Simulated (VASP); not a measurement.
# Cs2KYF6 (Fm-3m) in VASP: single point with PBE

Aim: the single point of Cs2KYF6 with PBE.

All numbers are computed with VASP 6.6.1; they aren't measurements. Logs are shortened: lines on timing, memory, paths and dates and some standing lists are left out, and cuts for length are marked.

### 1 The cell of the first run

The structure is cubic, space group Fm-3m (No. 225). The conventional cell has a = 9.483 Å, b = 9.483 Å, c = 9.483 Å, α = 90.00°, β = 90.00°, γ = 90.00°. Within 2.8 Å of F (site symmetry 4mm) lie 1 Y at 2.13 Å and 1 K at 2.61 Å. Within 3.4 Å of K (site symmetry m-3m) lie 6 F at 2.61 Å. Within 2.8 Å of Y (site symmetry m-3m) lie 6 F at 2.13 Å. Cs (site symmetry -43m) has 12 F at 3.36 Å and 4 K at 4.11 Å and 4 Y at 4.11 Å within 4.4 Å.

### 2 Single point, PBE

Contents of POSCAR:

```
Cs2KYF6
1.0
    0.0000000000      4.7415510000      4.7415510000
    4.7415510000      0.0000000000      4.7415510000
    4.7415510000      4.7415510000      0.0000000000
F K Y Cs
6 1 1 2
Direct
    0.7750000000      0.2250000000      0.2250000000
    0.2250000000      0.7750000000      0.2250000000
    0.2250000000      0.7750000000      0.7750000000
    0.7750000000      0.2250000000      0.7750000000
    0.2250000000      0.2250000000      0.7750000000
    0.7750000000      0.7750000000      0.2250000000
    0.5000000000      0.5000000000      0.5000000000
    0.0000000000      0.0000000000      0.0000000000
    0.2500000000      0.2500000000      0.2500000000
    0.7500000000      0.7500000000      0.7500000000
```

Contents of INCAR.step1:

```
SYSTEM = Cs2KYF6
  PREC = Accurate
  ENCUT = 520
  EDIFF = 1E-6
  ISMEAR = -1
  SIGMA = 0.1
  LREAL = .False.
  LASPH = .True.
  NELM = 100
  ALGO = Fast
  ISIF = 2
  LWAVE = .False.
  LCHARG = .True.
  LMAXMIX = 4
  GGA = PE
  NBANDS = 51
```

Contents of KPOINTS.step1:

```
regular mesh
0
Gamma
  5 5 5
  0 0 0
```

Contents of INCAR.step2:

```
SYSTEM = Cs2KYF6
  PREC = Accurate
  ENCUT = 520
  EDIFF = 1E-6
  ISMEAR = -5
  SIGMA = 0.1
  LREAL = .False.
  LASPH = .True.
  NELM = 100
  ALGO = Fast
  ISIF = 2
  LWAVE = .False.
  LCHARG = .False.
  LMAXMIX = 4
  GGA = PE
  LORBIT = 10
  NEDOS = 2001
  ICHARG = 11
```

Contents of KPOINTS.step2:

```
regular mesh
0
Gamma
  8 8 8
  0 0 0
```

Potentials or basis: VASP PAW PBE potentials, release 64 (F, K_sv, Y_sv, Cs_sv).

Launch:

```console
cat potpaw_PBE.64/F/POTCAR potpaw_PBE.64/K_sv/POTCAR potpaw_PBE.64/Y_sv/POTCAR potpaw_PBE.64/Cs_sv/POTCAR > POTCAR
cp INCAR.step1 INCAR
cp KPOINTS.step1 KPOINTS
mpirun -np 1 vasp_std > vasp.out
cp INCAR.step2 INCAR
cp KPOINTS.step2 KPOINTS
mpirun -np 1 vasp_std > vasp.out
```

OUTCAR:

```text
SYSTEM = Cs2KYF6
   PREC = Accurate
   ENCUT = 520
   EDIFF = 1E-6
   ISMEAR = -5
   LREAL = .False.
   LASPH = .True.
   NELM = 100
   ISIF = 2
   GGA = PE
   LORBIT = 10
   ICHARG = 11

 ion  position               nearest neighbor table
   1  0.775  0.225  0.225-   8 2.13   7 2.61
   2  0.225  0.775  0.225-   8 2.13   7 2.61
   3  0.225  0.775  0.775-   8 2.13   7 2.61
   4  0.775  0.225  0.775-   8 2.13   7 2.61
   5  0.225  0.225  0.775-   8 2.13   7 2.61
   6  0.775  0.775  0.225-   8 2.13   7 2.61
   7  0.500  0.500  0.500-   1 2.61   2 2.61   3 2.61   4 2.61   5 2.61   6 2.61
   8  0.000  0.000  0.000-   1 2.13   2 2.13   3 2.13   4 2.13   5 2.13   6 2.13
   9  0.250  0.250  0.250-
  10  0.750  0.750  0.750-

  LATTYP: Found a face centered cubic cell.
 ALAT       =     9.4831020000

  Lattice vectors:

 A1 = (   0.0000000000,   4.7415510000,   4.7415510000)
 A2 = (   4.7415510000,   0.0000000000,   4.7415510000)
 A3 = (   4.7415510000,   4.7415510000,   0.0000000000)

Analysis of symmetry for initial positions (statically):
=====================================================================
 Subroutine PRICEL returns:
 Original cell was already a primitive cell.

 Routine SETGRP: Setting up the symmetry group for a
 face centered cubic supercell.

 Subroutine GETGRP returns: Found 48 space group operations
 (whereof 48 operations were pure point group operations)
 out of a pool of 48 trial point group operations.

The static configuration has the point symmetry O_h .

Analysis of symmetry for dynamics (positions and initial velocities):
=====================================================================
 Subroutine PRICEL returns:
 Original cell was already a primitive cell.

 Routine SETGRP: Setting up the symmetry group for a
 face centered cubic supercell.

 Subroutine GETGRP returns: Found 48 space group operations
 (whereof 48 operations were pure point group operations)
 out of a pool of 48 trial point group operations.

The dynamic configuration has the point symmetry O_h .

 Subroutine INISYM returns: Found 48 space group operations
[... 128 lines left out ...]
   EMIN   =  10.00;   EMAX   =-10.00  energy-range for DOS
   EFERMI =   0.00;   METHOD = LEGACY
   ISMEAR =    -5;   SIGMA  =   0.10  broadening in eV -4-tet -1-fermi 0-gaus
   EFERMI_NEDOS =   21; number of points for ismear=-14 and -15
   IALGO  =     68    algorithm
   IMIX   =      4    mixing-type and parameters
     AMIX     =   0.40;   BMIX     =  1.00
     AMIX_MAG =   1.60;   BMIX_MAG =  1.00
  volume/ion in A,a.u.               =      21.32       143.88
  Fermi-wavevector in a.u.,A,eV,Ry     =   1.180795  2.231378 18.970279  1.394276
  Thomas-Fermi vector in A             =   2.317080
   LORBIT       =     10    0 simple, 1 ext, 2 COOP (PROOUT), +10 PAW based schemes
   GGA     = PE    functional components
   LHFCALC =     F    Hartree Fock is set to
   AEXX    =    0.0000 exact exchange contribution
   IVDW    =     0    specifies the selected vdW correction
   LEPSILON=     F    determine dielectric tensor
   LRPA    =     F    only Hartree local field effects (RPA)
 non-spin polarized calculation
 RMM-DIIS sequential band-by-band and
 Fermi weights with tetrahedron method with Bloechl corrections
  energy-cutoff  :      520.00
  volume of cell :      213.20
 maximum number of plane-waves:      5773
 NGX is ok and might be reduce to    50

 number of electron      79.9999993 magnetization

 Free energy of the ion-electron system (eV)
  ---------------------------------------------------
  ext. energy  EPLUGINS =         0.00000000
  ---------------------------------------------------
  free energy    TOTEN  =       -53.44817948 eV

  energy without entropy =      -53.44817948  energy(sigma->0) =      -53.44817948

 E-fermi :  -2.5069     XC(G=0):  -8.4562

 val. band max:       -2.5175238438   @ k =   0.0000   0.0000   0.0000
 cond. band min:       4.1305942072   @ k =   0.0000   0.0000   0.0000
 fundamental gap:      6.6481180510
 Fermi energy:        -2.5069398663

 k-point     1 :       0.0000    0.0000    0.0000
  band No.  band energies     occupation
      1     -39.9792      2.00000
      2     -27.8460      2.00000
      3     -22.5009      2.00000
      4     -22.5009      2.00000
      5     -22.5009      2.00000
      6     -21.6548      2.00000
[... 1213 lines left out ...]
     47       6.6680      0.00000
     48       7.0280      0.00000

 [... further k-points ...]
[... 5 lines left out ...]
  --------------------------------------------------------------------------------------
  -------------------------------------------------------------------------------------
  Total        3.3366557      3.3366557      3.3366557      0.0000000      0.0000000     -0.0000000
  in kB       25.0744090     25.0744090     25.0744090      0.0000000      0.0000000     -0.0000000
  external PRESSURE =      25.0744090 kB  Pullay stress =       0.0000000 kB

 VOLUME and BASIS-vectors are now :
 -----------------------------------------------------------------------------
  energy-cutoff  :      520.00
  volume of cell :      213.20
      direct lattice vectors                 reciprocal lattice vectors
     0.000000000  4.741551000  4.741551000    -0.105450727  0.105450727  0.105450727
     4.741551000  0.000000000  4.741551000     0.105450727 -0.105450727  0.105450727
     4.741551000  4.741551000  0.000000000     0.105450727  0.105450727 -0.105450727

 POSITION                                       TOTAL-FORCE (eV/Angst)
 -----------------------------------------------------------------------------------
      2.13370      4.74155      4.74155         0.695701     -0.000000      0.000000
      4.74155      2.13370      4.74155        -0.000000      0.695701      0.000000
      7.34940      4.74155      4.74155        -0.695701     -0.000000      0.000000
      4.74155      7.34940      4.74155        -0.000000     -0.695701      0.000000
      4.74155      4.74155      2.13370        -0.000000     -0.000000      0.695701
      4.74155      4.74155      7.34940        -0.000000     -0.000000     -0.695701
      4.74155      4.74155      4.74155        -0.000000     -0.000000      0.000000
      0.00000      0.00000      0.00000        -0.000000     -0.000000      0.000000
      2.37078      2.37078      2.37078        -0.000000     -0.000000      0.000000
      7.11233      7.11233      7.11233         0.000000      0.000000      0.000000
 -----------------------------------------------------------------------------------
    total drift:                                0.000000      0.000000     -0.000000

  FREE ENERGIE OF THE ION-ELECTRON SYSTEM (eV)
  ---------------------------------------------------
  free  energy   TOTEN  =       -53.4481794809 eV

  energy  without entropy=      -53.4481794809  energy(sigma->0) =      -53.44817948

 total charge

# of ion       s       p       d       f       tot
--------------------------------------------------
    1        1.735   4.367   0.000   0.000   6.102
    2        1.735   4.367   0.000   0.000   6.102
    3        1.735   4.367   0.000   0.000   6.102
    4        1.735   4.367   0.000   0.000   6.102
    5        1.735   4.367   0.000   0.000   6.102
    6        1.735   4.367   0.000   0.000   6.102
    7        1.957   5.598   0.031   0.000   7.586
    8        2.189   6.605   1.078   0.233  10.105
    9        1.831   4.719   0.017   0.000   6.567
   10        1.831   4.719   0.017   0.000   6.567
--------------------------------------------------
tot         18.222  47.843   1.143   0.233  67.440
```

OUTCAR.step1:

```text
SYSTEM = Cs2KYF6
   PREC = Accurate
   ENCUT = 520
   EDIFF = 1E-6
   ISMEAR = -1
   LREAL = .False.
   LASPH = .True.
[... 776 lines left out ...]
      0.00000      0.00000      0.00000         0.000000      0.000000     -0.000000
      2.37078      2.37078      2.37078         0.000000      0.000000     -0.000000
      7.11233      7.11233      7.11233        -0.000000     -0.000000     -0.000000
 -----------------------------------------------------------------------------------
    total drift:                               -0.000000      0.000000      0.000000

  FREE ENERGIE OF THE ION-ELECTRON SYSTEM (eV)
  ---------------------------------------------------
  free  energy   TOTEN  =       -53.4481716024 eV

  energy  without entropy=      -53.4481716023  energy(sigma->0) =      -53.44817160
```

OSZICAR.step1:

```text
N       E                     dE             d eps       ncg     rms          rms(c)
DAV:   1     0.645017795544E+03    0.64502E+03   -0.40793E+04  1020   0.146E+03
DAV:   2    -0.978260324393E+01   -0.65480E+03   -0.63270E+03  1293   0.357E+02
DAV:   3    -0.584106924194E+02   -0.48628E+02   -0.48412E+02  1248   0.987E+01
[... 13 lines left out ...]
RMM:  64    -0.534481675779E+02   -0.11351E-05   -0.12603E-05   655   0.554E-03    0.558E-03
RMM:  65    -0.534481687102E+02   -0.11322E-05   -0.12022E-05   771   0.558E-03    0.371E-03
RMM:  66    -0.534481697456E+02   -0.10354E-05   -0.11075E-05   623   0.500E-03    0.383E-03
RMM:  67    -0.534481706892E+02   -0.94361E-06   -0.10471E-05   569   0.471E-03    0.319E-03
RMM:  68    -0.534481716024E+02   -0.91325E-06   -0.97349E-06   645   0.464E-03
   1 F= -.53448172E+02 E0= -.53448172E+02  d E =-.114900E-09
```

Run time: 24 min. Hardware: 1 thread of Intel Xeon Platinum 8559C (Emerald Rapids), shared host; peak memory 0.51 GiB.

What came out:

```
Valence electrons inside the program's atomic spheres : F 6.10; K 7.59; Y 10.11; Cs 6.57
```

Caveat: spin-orbit coupling is left out, which moves the levels of the heavy elements.
